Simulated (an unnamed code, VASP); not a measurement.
# Ni3GeC in two plane-wave programs, part 3 of 3

One calculation is typed for both programs; each brings its own data sets. How far apart do they land? The cell is taken from a series of runs on this material, whose earlier steps may have relaxed, scaled, displaced or heated it; both programs get it as it stands.

VASP 6.6.1 and the unnamed code.

So far: Starting point; VASP: zone-centre phonons, PBEsol.

## 3. The unnamed code: zone-centre phonons, PBEsol

Level of this step: the unnamed code beside VASP: Kohn-Sham DFT, plane waves, PBEsol (unnamed code).

The unnamed code runs on its PAW soft_1 files.

The same cell, functional, mesh and smearing now go to the unnamed code, which takes its cutoff from its data sets.

Input file input.yaml:

```yaml
crystal:
  lattice:
    - [3.7236458601, 0.0, 0.0]
    - [0.0, 3.7236458601, 0.0]
    - [0.0, 0.0, 3.7236458601]
  atoms:
    - { symbol: Ni, position: [0.0, 0.5, 0.5] }
    - { symbol: Ni, position: [0.5, 0.5, 0.0] }
    - { symbol: Ni, position: [0.5, 0.0, 0.5] }
    - { symbol: Ge, position: [0.0, 0.0, 0.0] }
    - { symbol: C, position: [0.5, 0.5, 0.5] }
kpoints:
  mp_grid: { grid: [12, 12, 12] }
hamiltonian:
  xc: pbesol
  pseudopotentials: { kind: paw, paw: { folder: soft_1 }, xc_functional: pbe }
scf:
  occupations: { method: methfessel_paxton, width: 0.2 }
output:
  eigenvalues: true
phonons:
  method: dfpt
  qmesh: [2, 2, 2]
  temperatures: { t_max: 1000, t_step: 50 }
  qpath:
    path:
      - [[0.0, 0.0, 0.0], [0.0, 0.5, 0.0], [0.5, 0.5, 0.0], [0.0, 0.0, 0.0], [0.5, 0.5, 0.5], [0.0, 0.5, 0.0]]
      - [[0.5, 0.5, 0.5], [0.5, 0.5, 0.0]]
    npoints: 10
```

Run with:

```bash
> dft run input.yaml --threads 4 --pin off --max-ram 10240MiB --backend cpu --events-out ev --progress --plain --runs-dir out
```

Numbers of over 12 decimals in the logs are rounded to 6 here.

Output:

```text
Engine: dft, aarch64-unknown-linux-gnu
Pseudopotentials: kind: paw
Pseudopotential: Ni, paw, valence charge 18, recommended cutoff 420 eV (normal), soft_1/Ni.paw
Pseudopotential: Ge, paw, valence charge 14, recommended cutoff 420 eV (normal), soft_1/Ge.paw
Pseudopotential: C, paw, valence charge 4, recommended cutoff 420 eV (normal), soft_1/C.paw
Functional definition: PBEsol
  exchange = pbesol_x
  correlation = pbesol_c
Crystal: 5 atoms, lattice volume = 51.630 Å³
Basis set: ecut = 420 eV, 1021 PW (Γ), exchange–correlation on 50×50×50 points (8 copies of the dense FFT grid, shifted against one another)
Bands: 44, of which v1, the nominal top of the filled ones, is band 36 counted from 1 (35 counted from 0)
Symmetry: 48 space group operations
k-points: 84 of 1728
Non-local potential: Ni, projectors of the file, l = 0: 3, l = 1: 2, l = 2: 3, l = 3: 1
Non-local potential: Ge, projectors of the file, l = 0: 2, l = 1: 2, l = 2: 3, l = 3: 1
Non-local potential: C, projectors of the file, l = 0: 2, l = 1: 2, l = 2: 1
PAW form: soft (Blöchl's): semilocal exchange-correlation on the pseudo side does not see the compensation charge
PAW frozen core: Ni, regenerated for the run's functional, and the local potential with it (the file was generated under x = pbe(κ = 0.804, μ = 0.219515), c = pbe(β = 0.066725))
PAW frozen core: Ge, regenerated for the run's functional, and the local potential with it (the file was generated under x = pbe(κ = 0.804, μ = 0.219515), c = pbe(β = 0.066725))
PAW frozen core: C, regenerated for the run's functional, and the local potential with it (the file was generated under x = pbe(κ = 0.804, μ = 0.219515), c = pbe(β = 0.066725))
PAW one-centre angular grid: Ni, 590 points (default); XC on 64 Gauss nodes
PAW one-centre angular grid: Ge, 590 points (default); XC on 64 Gauss nodes
PAW one-centre angular grid: C, 110 points (default); XC on 64 Gauss nodes
Initial density: superposition of atomic densities (chi_scale 0.1, normalization cell, long waves kept (reshape's long-wave potential 0.00 eV rms))
Initial wavefunctions: pseudopotential atomic-orbital guess
Functional: x = pbesol(κ = 0.804, μ = 0.123457), c = pbesol(β = 0.046)
SCF iter   1: F=—  HF=-21916.824729 eV  |F-HF|=—  |Δ(HF+E_count)|=         —  Δρ=1.12e-1  dr2=8.23e0  ethr=3.10e-3  ⟨swp⟩=5.5  Hψ=11927  notcnv=0
preconditioner: auto → Kerker (q_TF=auto, 2.884 Å⁻¹)  [metal: Δε(μ)=0.020 eV  Ē_g=12.863 eV  σ=0.200 eV  W_gap=0.08  n_scr=18 (ndim 8)  ℏωp=35.8 eV  f_vac=0.000  D(μ)=1.81/eV (n_scr^D=18)]
SCF iter   2: F=—  HF=-21915.540098 eV  |F-HF|=—  |Δ(HF+E_count)|=    1.28e0  S|Δr|=    0.00e0  Δρ=4.62e-2  dr2=2.23e0  ethr=3.10e-3  ⟨swp⟩=3.0  Hψ=6676  notcnv=0  defer=142
SCF iter   3: F=—  HF=-21915.019983 eV  |F-HF|=—  |Δ(HF+E_count)|=   5.20e-1  S|Δr|=    0.00e0  Δρ=1.78e-2  dr2=4.38e-1  ethr=3.10e-3  ⟨swp⟩=2.1  Hψ=4496  notcnv=0  defer=143
SCF iter   4: F=—  HF=-21914.926757 eV  |F-HF|=—  |Δ(HF+E_count)|=   9.32e-2  S|Δr|=    0.00e0  Δρ=6.99e-3  dr2=1.82e-2  ethr=6.09e-4  ⟨swp⟩=2.0  Hψ=4997  notcnv=0  defer=143
SCF iter   5: F=—  HF=-21914.925658 eV  |F-HF|=—  |Δ(HF+E_count)|=   1.10e-3  S|Δr|=    0.00e0  Δρ=2.32e-3  dr2=2.60e-3  ethr=2.52e-5  ⟨swp⟩=2.2  Hψ=5262  notcnv=0  defer=142
SCF iter   6: F=—  HF=-21914.923527 eV  |F-HF|=—  |Δ(HF+E_count)|=   2.13e-3  S|Δr|=    0.00e0  Δρ=9.08e-4  dr2=1.65e-4  ethr=3.61e-6  ⟨swp⟩=2.0  Hψ=5572  notcnv=0  defer=142
SCF iter   7: F=—  HF=-21914.923590 eV  |F-HF|=—  |Δ(HF+E_count)|=   6.31e-5  S|Δr|=    0.00e0  Δρ=3.37e-4  dr2=3.96e-5  ethr=2.30e-7  ⟨swp⟩=2.0  Hψ=6598  notcnv=0  defer=142
SCF iter   8: F=—  HF=-21914.923603 eV  |F-HF|=—  |Δ(HF+E_count)|=   1.30e-5  S|Δr|=    0.00e0  Δρ=7.39e-5  dr2=2.34e-6  ethr=5.50e-8  ⟨swp⟩=2.2  Hψ=5306  notcnv=0  defer=142
SCF iter   9: F=—  HF=-21914.923589 eV  |F-HF|=—  |Δ(HF+E_count)|=   1.34e-5  S|Δr|=    0.00e0  Δρ=2.31e-5  dr2=2.15e-7  ethr=3.25e-9  ⟨swp⟩=2.2  Hψ=5020  notcnv=0  defer=142
SCF iter  10: F=—  HF=-21914.923589 eV  |F-HF|=—  |Δ(HF+E_count)|=   3.14e-8  S|Δr|=    0.00e0  Δρ=4.33e-6  dr2=9.01e-9  ethr=2.99e-10  ⟨swp⟩=2.2  Hψ=4825  notcnv=0  defer=142
SCF iter  11: F=—  HF=-21914.923589 eV  |F-HF|=—  |Δ(HF+E_count)|=   4.23e-9  S|Δr|=    0.00e0  Δρ=1.35e-6  dr2=6.20e-10  ethr=1.25e-11  ⟨swp⟩=2.0  Hψ=6205  notcnv=0  defer=142
SCF iter  12: F=—  HF=-21914.923589 eV  |F-HF|=—  |Δ(HF+E_count)|=  1.75e-10  S|Δr|=    0.00e0  Δρ=5.13e-7  dr2=6.86e-11  ethr=1.00e-12  ⟨swp⟩=2.1  Hψ=5525  notcnv=0  defer=142
SCF iter  13: F=-21914.923589 eV  HF=-21914.923589 eV  |F-HF|=0.00e0  |Δ(HF+E_count)|=  1.09e-11  S|Δr|=    0.00e0  Δρ=6.22e-8  dr2=1.49e-12  ethr=1.00e-12  ⟨swp⟩=11.6  Hψ=20509  notcnv=0
SCF 1 converged in 13 iterations: F = -21914.923589 eV  dr2 = 1.49e-12
  greatest PAW one-centre occupation: 1.001 electrons in one spin orbital (limit 2), on the Ni atom at site 1 (counted from 0), in its partial waves of l = 1
Initial density: read from a saved state, or passed on in memory by an earlier SCF of this step, an earlier step, the calling program or the single point that the run made first
iter 1 solved again at ethr=5.65e-8 eV; its pass at ethr=3.10e-3 eV (dr2=4.07e-5 eV) is discarded
[...]
SCF iter   4: F=-21914.923589 eV  HF=-21914.923589 eV  |F-HF|=3.64e-12  |Δ(HF+E_count)|=    0.00e0  S|Δr|=    0.00e0  Δρ=9.37e-8  dr2=2.41e-12  ethr=1.00e-12  ⟨swp⟩=4.0  Hψ=11176  notcnv=0
SCF 2 converged in 4 iterations: F = -21914.923589 eV  dr2 = 2.41e-12
phonons: the bands overlap, so this run is a metal and interpolates without the dipole-dipole term. If the crystal is really an insulator or semiconductor, its LO-TO splitting is missing
NSCF: frozen V_eff on 84 k-points
WARN: eigensolver did not converge (k=1): 1 band(s) unlocked after 20 sweeps at ethr=1.52e-12 eV (storage-precision floor; scheduled 1.00e-12 eV) (lowest unlocked band 43, counted from 0; max residual 1.65e-4 eV among the unlocked bands, 1.65e-4 eV over every band; other slots of this pass that fall short are told together in one closing line; warning suppressed until the next SCF loop or pass starts)
WARN: eigensolver did not converge in 3 slots of this pass, the one above among them; of largest residual over every band (k=80): 1 band(s) unlocked (lowest unlocked band 43, counted from 0; max residual 1.14e-3 eV among the unlocked bands, 1.14e-3 eV over every band); of lowest unlocked band (k=1): band 43
NSCF: frozen V_eff on 343 k-points
DFPT response loops at q = (0, 0, 0) (fractional): preconditioner auto → Kerker (q_TF=auto, 2.884 Å⁻¹) (partly filled bands, converged f_vac=0.000); β = 1.00, the filter's whole step (`scf.mixing.beta` (0.50) is not read by the response loops under this deck's `scf.mixing.preconditioner`; to damp them name `kerker` or `kerker_dos`, under which they read `scf.mixing.beta`, and type it under 1.00, their step now; both keys bind the ground state too); Broyden in place of MSR1
NSCF: frozen V_eff on 686 k-points
DFPT response loops at q = (0, 0, -0.5) (fractional): mixed as the last ones told, above
NSCF: frozen V_eff on 686 k-points
DFPT response loops at q = (0, -0.5, -0.5) (fractional): mixed as the last ones told, above
NSCF: frozen V_eff on 686 k-points
DFPT response loops at q = (-0.5, -0.5, -0.5) (fractional): mixed as the last ones told, above
SCF converged after 13 iterations
Stability not checked: this state was not tested for a lower state beside it, because cold or Methfessel-Paxton smearing, or corrected tetrahedra, fill the levels in a way that the test cannot read (fill_not_monotonic; see scf.lower_state_search)
Free energy (F): -21914.923589 eV
Harris-Foulkes:  -21914.923589 eV  (|F-HF|=0.00e0)
Internal energy: -21914.919555 eV  (E = F + TS)
E sigma→0 (E₀):  -21914.922581 eV
Entropy (-TS):   -0.004034 eV (-0.807 meV/atom)
Fermi energy:    17.509099 eV
--- Per-component energies (eV) ---
  E_band       = -912.819602
  E_kinetic    = 1209.618172
  E_local      = -10613.818389  (includes V_loc(G=0)·N_el)
  E_nonlocal   = -100.052777
  E_hartree    = 5626.250145
  E_xc         = -457.746856
  E_vxc        = -563.713832  (∫ρ·V_xc dr)
  E_paw        = -6938.851942  (= ΣΔE_a)
  E_vpaw       = -2097.355798  (= ΣTr[D̂ρ^β])
  E_aug_tail   = 0.002805  (compensation charges beyond the density's cutoff)
  E_ewald      = -10641.851619
  E_core_change = 1.530906  (= ΣΔE_core)
  E_smearing   = -0.004034  (= −TS)
  E_closure    = -0.000000  (closes the sum)
  Σ components = -21914.923589   (vs F -21914.923589, Δ=0.00e0)
--- Band table (eV; the first three rows and the last of 84) ---
  k-point 0: bands = [... 32 lower, 16.4729, 16.4729, 16.4729, 16.7221, 18.2442, 18.9480, 18.9480, 18.9480, ... 4 higher]
  k-point 1: bands = [... 32 lower, 16.4729, 16.5093, 16.5093, 16.6947, 18.0715, 19.0298, 19.0298, 19.1755, ... 4 higher]
  k-point 2: bands = [... 32 lower, 16.4731, 16.6133, 16.6334, 16.6334, 17.9512, 19.2407, 19.2407, 19.4626, ... 4 higher]
  k-point 83: bands = [... 32 lower, 15.9841, 16.5073, 16.5073, 16.5073, 17.1410, 18.5132, 18.5132, 18.5132, ... 4 higher]
--- Phonons (Γ-DFPT): 4 representative perturbations + reference (Σ response iterations 14) ---
  ASR residual: 2.225e-5 → 0.000e0 eV/Å²; symmetrization residual: 3.339e-6 eV/Å²
  ASR residual per site (eV/Å²): 2.22e-5 2.22e-5 2.22e-5 7.29e-6 3.41e-6
  Γ frequencies (cm⁻¹): -93.55 -93.55 -93.55 0.00 0.00 0.00 105.77 105.77 105.77 133.41 133.41 133.41 641.79 641.79 641.79
--- Phonons (arbitrary-q DFPT): 4 irreducible q on the 2×2×2 mesh ---
  q = [0.0000, 0.0000, 0.0000] (star 1, of the zone-centre solve; hermiticity 3.38e-7, symmetrization 2.59e-12): -93.55 -93.55 -93.55 -0.00 -0.00 0.00 105.77 105.77 105.77 133.41 133.41 133.41 641.79 641.79 641.79
  q = [0.0000, 0.0000, -0.5000] (star 3, 9 solved perturbations in 2646 linear systems a pass and spin channel, the states on 343 of 1728 k-point pairs; hermiticity 2.86e-7, symmetrization 1.11e-11): -126.21 -76.94 -62.16 -62.16 -58.51 -58.51 125.64 125.64 146.35 146.35 163.32 296.45 648.42 648.42 733.78
  q = [0.0000, -0.5000, -0.5000] (star 3, 9 solved perturbations in 2646 linear systems a pass and spin channel, the states on 343 of 1728 k-point pairs; hermiticity 2.87e-7, symmetrization 1.81e-11): -121.23 -105.10 -105.10 -96.59 -96.59 -33.55 125.36 133.36 143.62 143.62 252.22 318.02 660.25 756.68 756.68
  q = [-0.5000, -0.5000, -0.5000] (star 1, 4 solved perturbations in 931 linear systems a pass and spin channel, the states on 343 of 1728 k-point pairs; hermiticity 2.85e-7, symmetrization 1.04e-11): -76.26 -76.26 -76.26 59.04 59.04 59.04 144.56 144.56 144.56 258.54 258.54 379.99 754.52 754.52 754.52
  sum rule: each row above includes the acoustic sum rule's correction from the zone centre's row sums; it moved no ω² by more than (0.32 cm⁻¹)²
  mesh force constants: q→R imaginary residual 5.21e-18; ASR residual 2.225e-5 → 0.000e0 eV/Å²; symmetrization residual 2.487e-14 eV/Å²
  interpolated dispersion: 62 rows × 15 modes
  density of states and harmonic sums: on the 18×18×18 q-mesh, interpolated from the force constants of a 2×2×2 supercell (no non-analytic term)
  largest difference from the sums on the solved wave vectors: F 3.64e-3 eV, S 1.56e-5 and C_V 1.37e-5 eV/K
  zero-point energy: 0.198027 eV/cell   skipped modes (ω ≤ 0): 1209, of them read as no rigid motion or as one in doubt: 1206 (5.651e0 modes/cell left out, lowest -126.21 cm⁻¹)   left out of the sums: 3.77e-1 of the cell's modes: C_V's classical limit lies that fraction below 3 k_B per atom; for a crystal, a wire or a layer, F and S can be off by more, and a phonons.interpolated_qmesh denser along its periods is the remedy for the sampling
```

Elapsed: 10 min, on 4 threads of Arm Neoverse V2, shared host; peak memory 2.3 GiB.

## 4. Differences

Known differences besides the potentials themselves: VASP's run holds the zone centre alone; the data sets hold 72 valence electrons in the unnamed code (on its PAW soft_1 files) and 48 in VASP; the cutoff is 420 eV in the unnamed code and 600 eV in VASP; the unnamed code makes its cores anew for this functional, VASP keeps those of its PBE data sets. Total energies have different zeros and are not compared.

The two programs side by side:

| quantity | unnamed code | VASP | difference |
| --- | --- | --- | --- |
| optical mode 1 to 3 (imaginary, printed as negative) (cm⁻¹) | -93.5 | -92.8 | -0.8 |
| optical mode 4 to 6 (cm⁻¹) | 105.8 | 107.6 | -1.74 % |
| optical mode 7 to 9 (cm⁻¹) | 133.4 | 133.4 | -0.02 % |
| optical mode 10 to 12 (cm⁻¹) | 641.8 | 655.4 | -2.07 % |

Modes are paired by rising frequency, not by their patterns, so a pair may set unlike modes beside each other; they are those without the splitting of longitudinal modes.

## 5. Results

* r.m.s. difference of the optical zone-centre modes, each program's sorted by frequency (zone-centre phonons, PBEsol): 6.9 cm⁻¹
* difference in optical mode 10 to 12 (zone-centre phonons, PBEsol): -2.1 %

In words: The r.m.s. difference of the optical zone-centre modes, each program's sorted by frequency is 6.9 cm⁻¹ (zone-centre phonons, PBEsol). The data sets hold unlike numbers of valence electrons (72 in the unnamed code and 48 in VASP), so part of the differences may come from the potentials. Among the rows given in per cent, the largest difference of the zone-centre phonons, PBEsol pair is in optical mode 10 to 12, -2.1 %. Such differences can come from data sets, numerical settings and the points named under the comparisons, not from the functional's error against experiment.

[Lines on the potential files, build, host, timing and source positions are cut from VASP's logs without a mark.]

[Logs are printed without paths, hosts, clocks, repeated set-up lines and the standing remarks that a program may print on its own settings, such as how far it seeks lower states.]

[Hosts, paths, dates, database ids (printed as entryN), source tags and the programs' standing remarks are cut or masked in the printed files.]

[VASP runs that did not converge can be left out without a line of their own.]
